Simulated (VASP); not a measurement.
# YSi (Cmcm) in VASP: further runs, part 2 of 2

VASP 6.6.1. Earlier steps stand in the parts before.

**3. Relaxation of cell and atoms, LDA+U**

This run uses another cell than the first one, of 21.71 Å³/atom.

INCAR reads:

```
PREC = Accurate
ENCUT = 600
EDIFF = 1E-6
ISMEAR = -1
SIGMA = 0.05
LREAL = False
LASPH = True
NELM = 150
ALGO = Normal
ISIF = 3
LWAVE = False
LCHARG = False
LMAXMIX = 4
LDAU = True
LDAUTYPE = 2
LDAUL = 2 -1
LDAUU = 6.2 0
LDAUJ = 0 0
LDAUPRINT = 1
IBRION = 2
NSW = 60
EDIFFG = -0.01
```

KPOINTS reads:

```
Automatic mesh
0
Gamma
  7 7 7
```

POSCAR reads:

```
YSi
1.0
    2.1432990152     -5.2837738283      0.0000000000
    2.1432990152      5.2837738283      0.0000000000
    0.0000000000      0.0000000000      3.8336549400
Y Si
2 2
Direct
    0.8593721800      0.1406278200      0.2500000000
    0.1406278200      0.8593721800      0.7500000000
    0.5755238800      0.4244761200      0.2500000000
    0.4244761200      0.5755238800      0.7500000000
```

Potentials or basis: VASP PAW LDA potentials, release 64 (Y_sv, Si).

Run with:

```console
$ cat potpaw_LDA.64/Y_sv/POTCAR potpaw_LDA.64/Si/POTCAR > POTCAR
$ mpirun -np 1 vasp_std > vasp.out
```

OUTCAR:

```text
PREC = Accurate
   ENCUT = 600
   EDIFF = 1E-6
   ISMEAR = -1
   LREAL = False
   LASPH = True
   NELM = 150
   ISIF = 3
   IBRION = 2
   NSW = 60
   EDIFFG = -0.01

 ion  position               nearest neighbor table
   1  0.859  0.141  0.250-   4 2.96   4 2.96   4 2.96   4 2.96   3 3.00   3 3.13   3 3.13   2 3.54
                             2 3.54   2 3.69   2 3.69   2 3.69   2 3.69
   2  0.141  0.859  0.750-   3 2.96   3 2.96   3 2.96   3 2.96   4 3.00   4 3.13   4 3.13   1 3.54
                             1 3.54   1 3.69   1 3.69   1 3.69   1 3.69
   3  0.576  0.424  0.250-   4 2.49   4 2.49   2 2.96   2 2.96   2 2.96   2 2.96   1 3.00   1 3.13
                             1 3.13
   4  0.424  0.576  0.750-   3 2.49   3 2.49   1 2.96   1 2.96   1 2.96   1 2.96   2 3.00   2 3.13
                             2 3.13

  LATTYP: Found a base centered orthorhombic cell.
 ALAT       =     4.2865980304
 B/A-ratio  =     2.4652527673
 C/A-ratio  =     0.8943350678

  Lattice vectors:

 A1 = (   2.1432990152,  -5.2837738283,   0.0000000000)
 A2 = (   2.1432990152,   5.2837738283,   0.0000000000)
 A3 = (   0.0000000000,   0.0000000000,   3.8336549400)

Analysis of symmetry for initial positions (statically):
=====================================================================
 Subroutine PRICEL returns:
 Original cell was already a primitive cell.

 Routine SETGRP: Setting up the symmetry group for a
 base centered orthorhombic supercell.

 Subroutine GETGRP returns: Found  8 space group operations
 (whereof  4 operations were pure point group operations)
 out of a pool of  8 trial point group operations.

The static configuration has the point symmetry C_2h.
 The point group associated with its full space group is D_2h.

Analysis of symmetry for dynamics (positions and initial velocities):
=====================================================================
 Subroutine PRICEL returns:
 Original cell was already a primitive cell.

 Routine SETGRP: Setting up the symmetry group for a
 base centered orthorhombic supercell.

 Subroutine GETGRP returns: Found  8 space group operations
 (whereof  4 operations were pure point group operations)
 out of a pool of  8 trial point group operations.

The dynamic configuration has the point symmetry C_2h.
 The point group associated with its full space group is D_2h.

 Subroutine INISYM returns: Found  8 space group operations
 (whereof  4 operations are pure point group operations),
 and found     1 'primitive' translations

----------------------------------------------------------------------------------------

                                     Primitive cell

  volume of cell :      86.8300

  direct lattice vectors                    reciprocal lattice vectors
     2.143299015 -5.283773828  0.000000000     0.233285228 -0.094629334  0.000000000
     2.143299015  5.283773828  0.000000000     0.233285228  0.094629334  0.000000000
[... 455 lines left out ...]

spin component  2

  0.0685  0.0000  0.0000  0.0000 -0.0000
  0.0000  0.0727  0.0000  0.0000 -0.0000
  0.0000  0.0000  0.0680 -0.0000  0.0048
  0.0000  0.0000 -0.0000  0.0904  0.0000
 -0.0000 -0.0000  0.0048  0.0000  0.0780

 occupancies and eigenvectors

  o =  0.0660  v =  0.0000 -0.0000 -0.9276 -0.0000  0.3736  0.0000  0.0000  0.0000  0.0000  0.0000      0.0000  0.0000  0.0000  0.0000  0.0000  0.0000  0.0000  0.0000  0.0000  0.0000
  o =  0.0660  v =  0.0000  0.0000  0.0000  0.0000  0.0000  0.0000 -0.0000 -0.9276 -0.0000  0.3736      0.0000  0.0000  0.0000  0.0000  0.0000  0.0000  0.0000  0.0000  0.0000  0.0000
  o =  0.0685  v =  1.0000  0.0000  0.0000  0.0000  0.0000  0.0000  0.0000  0.0000  0.0000  0.0000      0.0000  0.0000  0.0000  0.0000  0.0000  0.0000  0.0000  0.0000  0.0000  0.0000
  o =  0.0685  v =  0.0000  0.0000  0.0000  0.0000  0.0000  1.0000  0.0000  0.0000  0.0000  0.0000      0.0000  0.0000  0.0000  0.0000  0.0000  0.0000  0.0000  0.0000  0.0000  0.0000
  o =  0.0727  v =  0.0000  1.0000 -0.0000 -0.0000 -0.0000  0.0000  0.0000  0.0000  0.0000  0.0000      0.0000  0.0000  0.0000  0.0000  0.0000  0.0000  0.0000  0.0000  0.0000  0.0000
  o =  0.0727  v =  0.0000  0.0000  0.0000  0.0000  0.0000  0.0000  1.0000 -0.0000 -0.0000 -0.0000      0.0000  0.0000  0.0000  0.0000  0.0000  0.0000  0.0000  0.0000  0.0000  0.0000
  o =  0.0799  v =  0.0000  0.0000  0.0000  0.0000  0.0000  0.0000  0.0000  0.3736 -0.0000  0.9276      0.0000  0.0000  0.0000  0.0000  0.0000  0.0000  0.0000  0.0000  0.0000  0.0000
  o =  0.0799  v =  0.0000  0.0000  0.3736 -0.0000  0.9276  0.0000  0.0000  0.0000  0.0000  0.0000      0.0000  0.0000  0.0000  0.0000  0.0000  0.0000  0.0000  0.0000  0.0000  0.0000
  o =  0.0904  v =  0.0000  0.0000  0.0000  0.0000  0.0000  0.0000  0.0000  0.0000  1.0000  0.0000      0.0000  0.0000  0.0000  0.0000  0.0000  0.0000  0.0000  0.0000  0.0000  0.0000
  o =  0.0904  v =  0.0000  0.0000  0.0000  1.0000  0.0000  0.0000  0.0000  0.0000  0.0000  0.0000      0.0000  0.0000  0.0000  0.0000  0.0000  0.0000  0.0000  0.0000  0.0000  0.0000

atom =   2  type =  1  l = 2

 onsite density matrix

spin component  1

  0.0685  0.0000  0.0000  0.0000 -0.0000
  0.0000  0.0727 -0.0000  0.0000  0.0000
  0.0000 -0.0000  0.0680 -0.0000  0.0048
  0.0000  0.0000 -0.0000  0.0904  0.0000
 -0.0000  0.0000  0.0048  0.0000  0.0780

spin component  2

  0.0685  0.0000  0.0000  0.0000 -0.0000
  0.0000  0.0727 -0.0000  0.0000  0.0000
  0.0000 -0.0000  0.0680 -0.0000  0.0048
  0.0000  0.0000 -0.0000  0.0904  0.0000
 -0.0000  0.0000  0.0048  0.0000  0.0780

 occupancies and eigenvectors

  o =  0.0660  v =  0.0000  0.0000 -0.9276  0.0000  0.3736  0.0000  0.0000  0.0000  0.0000  0.0000      0.0000  0.0000  0.0000  0.0000  0.0000  0.0000  0.0000  0.0000  0.0000  0.0000
  o =  0.0660  v =  0.0000  0.0000  0.0000  0.0000  0.0000  0.0000  0.0000 -0.9276  0.0000  0.3736      0.0000  0.0000  0.0000  0.0000  0.0000  0.0000  0.0000  0.0000  0.0000  0.0000
  o =  0.0685  v =  1.0000  0.0000  0.0000  0.0000  0.0000  0.0000  0.0000  0.0000  0.0000  0.0000      0.0000  0.0000  0.0000  0.0000  0.0000  0.0000  0.0000  0.0000  0.0000  0.0000
  o =  0.0685  v =  0.0000  0.0000  0.0000  0.0000  0.0000  1.0000  0.0000  0.0000  0.0000  0.0000      0.0000  0.0000  0.0000  0.0000  0.0000  0.0000  0.0000  0.0000  0.0000  0.0000
  o =  0.0727  v =  0.0000  1.0000  0.0000  0.0000  0.0000  0.0000  0.0000  0.0000  0.0000  0.0000      0.0000  0.0000  0.0000  0.0000  0.0000  0.0000  0.0000  0.0000  0.0000  0.0000
  o =  0.0727  v =  0.0000  0.0000  0.0000  0.0000  0.0000  0.0000  1.0000  0.0000  0.0000  0.0000      0.0000  0.0000  0.0000  0.0000  0.0000  0.0000  0.0000  0.0000  0.0000  0.0000
  o =  0.0799  v =  0.0000  0.0000  0.0000  0.0000  0.0000  0.0000 -0.0000  0.3736 -0.0000  0.9276      0.0000  0.0000  0.0000  0.0000  0.0000  0.0000  0.0000  0.0000  0.0000  0.0000
  o =  0.0799  v =  0.0000 -0.0000  0.3736 -0.0000  0.9276  0.0000  0.0000  0.0000  0.0000  0.0000      0.0000  0.0000  0.0000  0.0000  0.0000  0.0000  0.0000  0.0000  0.0000  0.0000
  o =  0.0904  v =  0.0000  0.0000  0.0000  0.0000  0.0000  0.0000 -0.0000  0.0000  1.0000  0.0000      0.0000  0.0000  0.0000  0.0000  0.0000  0.0000  0.0000  0.0000  0.0000  0.0000
  o =  0.0904  v =  0.0000 -0.0000  0.0000  1.0000  0.0000  0.0000  0.0000  0.0000  0.0000  0.0000      0.0000  0.0000  0.0000  0.0000  0.0000  0.0000  0.0000  0.0000  0.0000  0.0000

--------------------------------------- Ionic step        9  -------------------------------------------

 number of electron      30.0000000 magnetization

 Free energy of the ion-electron system (eV)
  ---------------------------------------------------
  ext. energy  EPLUGINS =         0.00000000
  ---------------------------------------------------
  free energy    TOTEN  =       -24.21800652 eV

  energy without entropy =      -24.19871645  energy(sigma->0) =      -24.20836148

 E-fermi :   5.8948     XC(G=0): -10.2927

 val. band max:        5.8930361898   @ k =   0.4286   0.1429   0.1429
 cond. band min:       5.8977396521   @ k =   0.0000   0.0000   0.2857
 fundamental gap:      0.0047034623
 Fermi energy:         5.8947824014

 k-point     1 :       0.0000    0.0000    0.0000
  band No.  band energies     occupation
      1     -38.0461      2.00000
      2     -38.0020      2.00000
      3     -18.2865      2.00000
      4     -18.1336      2.00000
      5     -18.0820      2.00000
      6     -18.0613      2.00000
[... 505 lines left out ...]
      6     -18.0570      2.00000
[... 11 lines left out ...]
     18       7.7410      0.00000
     19       8.3674      0.00000

 [... further k-points ...]

------------------------ aborting loop because EDIFF is reached ----------------------------------------

  FORCE on cell =-STRESS in cart. coord.  units (eV):
  Direction    XX          YY          ZZ          XY          YZ          ZX
  --------------------------------------------------------------------------------------
  -------------------------------------------------------------------------------------
  Total       -0.0294234     -0.0047075      0.0138794      0.0000000      0.0000000      0.0000000
  in kB       -0.5118087     -0.0818846      0.2414275      0.0000000      0.0000000      0.0000000
  external PRESSURE =      -0.1174219 kB  Pullay stress =       0.0000000 kB
[... 19 lines left out ...]
  FREE ENERGIE OF THE ION-ELECTRON SYSTEM (eV)
  ---------------------------------------------------
  free  energy   TOTEN  =       -24.2180065171 eV

  energy  without entropy=      -24.1987164522  energy(sigma->0) =      -24.20836148

 reached required accuracy - stopping structural energy minimisation
```

CONTCAR:

```text
YSi
   1.00000000000000
     2.1983578764850660   -5.3895686743602864   -0.0000000000000000
     2.1983578764850660    5.3895686743602864    0.0000000000000000
     0.0000000000000000   -0.0000000000000000    3.8869912567719300
  Y               Si
     2     2
Direct
     0.8579614371293961    0.1420385628706040    0.2500000000000000
     0.1420385628706040    0.8579614371293961    0.7500000000000000
     0.5742346544607145    0.4257653455392855    0.2500000000000000
     0.4257653455392855    0.5742346544607145    0.7500000000000000

  0.00000000E+00  0.00000000E+00  0.00000000E+00
  0.00000000E+00  0.00000000E+00  0.00000000E+00
  0.00000000E+00  0.00000000E+00  0.00000000E+00
  0.00000000E+00  0.00000000E+00  0.00000000E+00
```

Wall time 16 min (1 thread of AMD EPYC 9R14 (Zen 4), shared host); peak memory 0.29 GiB.

What came out:

| Item | Value |
| --- | --- |
| Free energy | -24.2180 eV |
| Relaxed volume | 23.03 Å³/atom |
| Relaxed cell | a = 5.821 Å, b = 5.821 Å, c = 3.887 Å, α = 90.00°, β = 90.00°, γ = 135.62° |
| Space group after relaxing (to 0.1 Å) | Cmcm (No. 63) |
| Energy gained by relaxing | 23.6 meV/atom |
| Ionic steps | 9 |
| Pressure after relaxing | 0.0 GPa |
| Largest force after relaxing | 0.005 eV/Å |
| Band gap on the k mesh | zero (bands 15 and 16 overlap by 1.62 eV) |

Forces in eV/Å, atoms in the order of the input:
```
Y    0.000  0.004  0.000
Y    0.000 -0.004  0.000
Si   0.000  0.005  0.000
Si   0.000 -0.005  0.000
```

Step by step:
```
step  energy change (eV)  largest force (eV/Å)  pressure (GPa)  volume (Å³)
   1              0.0000                0.2297            5.70        86.83
   2             -0.0340                0.0817           -3.79        96.90
   3             -0.0924                0.0868           -0.07        92.22
   4             -0.0924                0.0866            0.04        92.11
   5             -0.0936                0.0611            0.04        92.07
   6             -0.0945                0.0056            0.09        91.98
   7             -0.0945                0.0099            0.08        91.99
   8             -0.0946                0.0037           -0.09        92.19
   9             -0.0946                0.0052           -0.01        92.11
```

Final structure:
```
Y Si
1.0
     2.19836   -5.38957    0.00000
     2.19836    5.38957    0.00000
     0.00000    0.00000    3.88699
Y Si
2 2
Direct
  0.85796 0.14204 0.25000
  0.14204 0.85796 0.75000
  0.57423 0.42577 0.25000
  0.42577 0.57423 0.75000
```

Eigenvalues of the final occupation matrices:
```tsv
site	spin	trace	eigenvalues
site 1 d	1	0.38	0.07 0.07 0.07 0.08 0.09
site 1 d	2	0.38	0.07 0.07 0.07 0.08 0.09
site 2 d	1	0.38	0.07 0.07 0.07 0.08 0.09
site 2 d	2	0.38	0.07 0.07 0.07 0.08 0.09
```

Caveat: U without spin polarisation on a metal has little footing; the U is typed as a test and isn't derived for this compound.
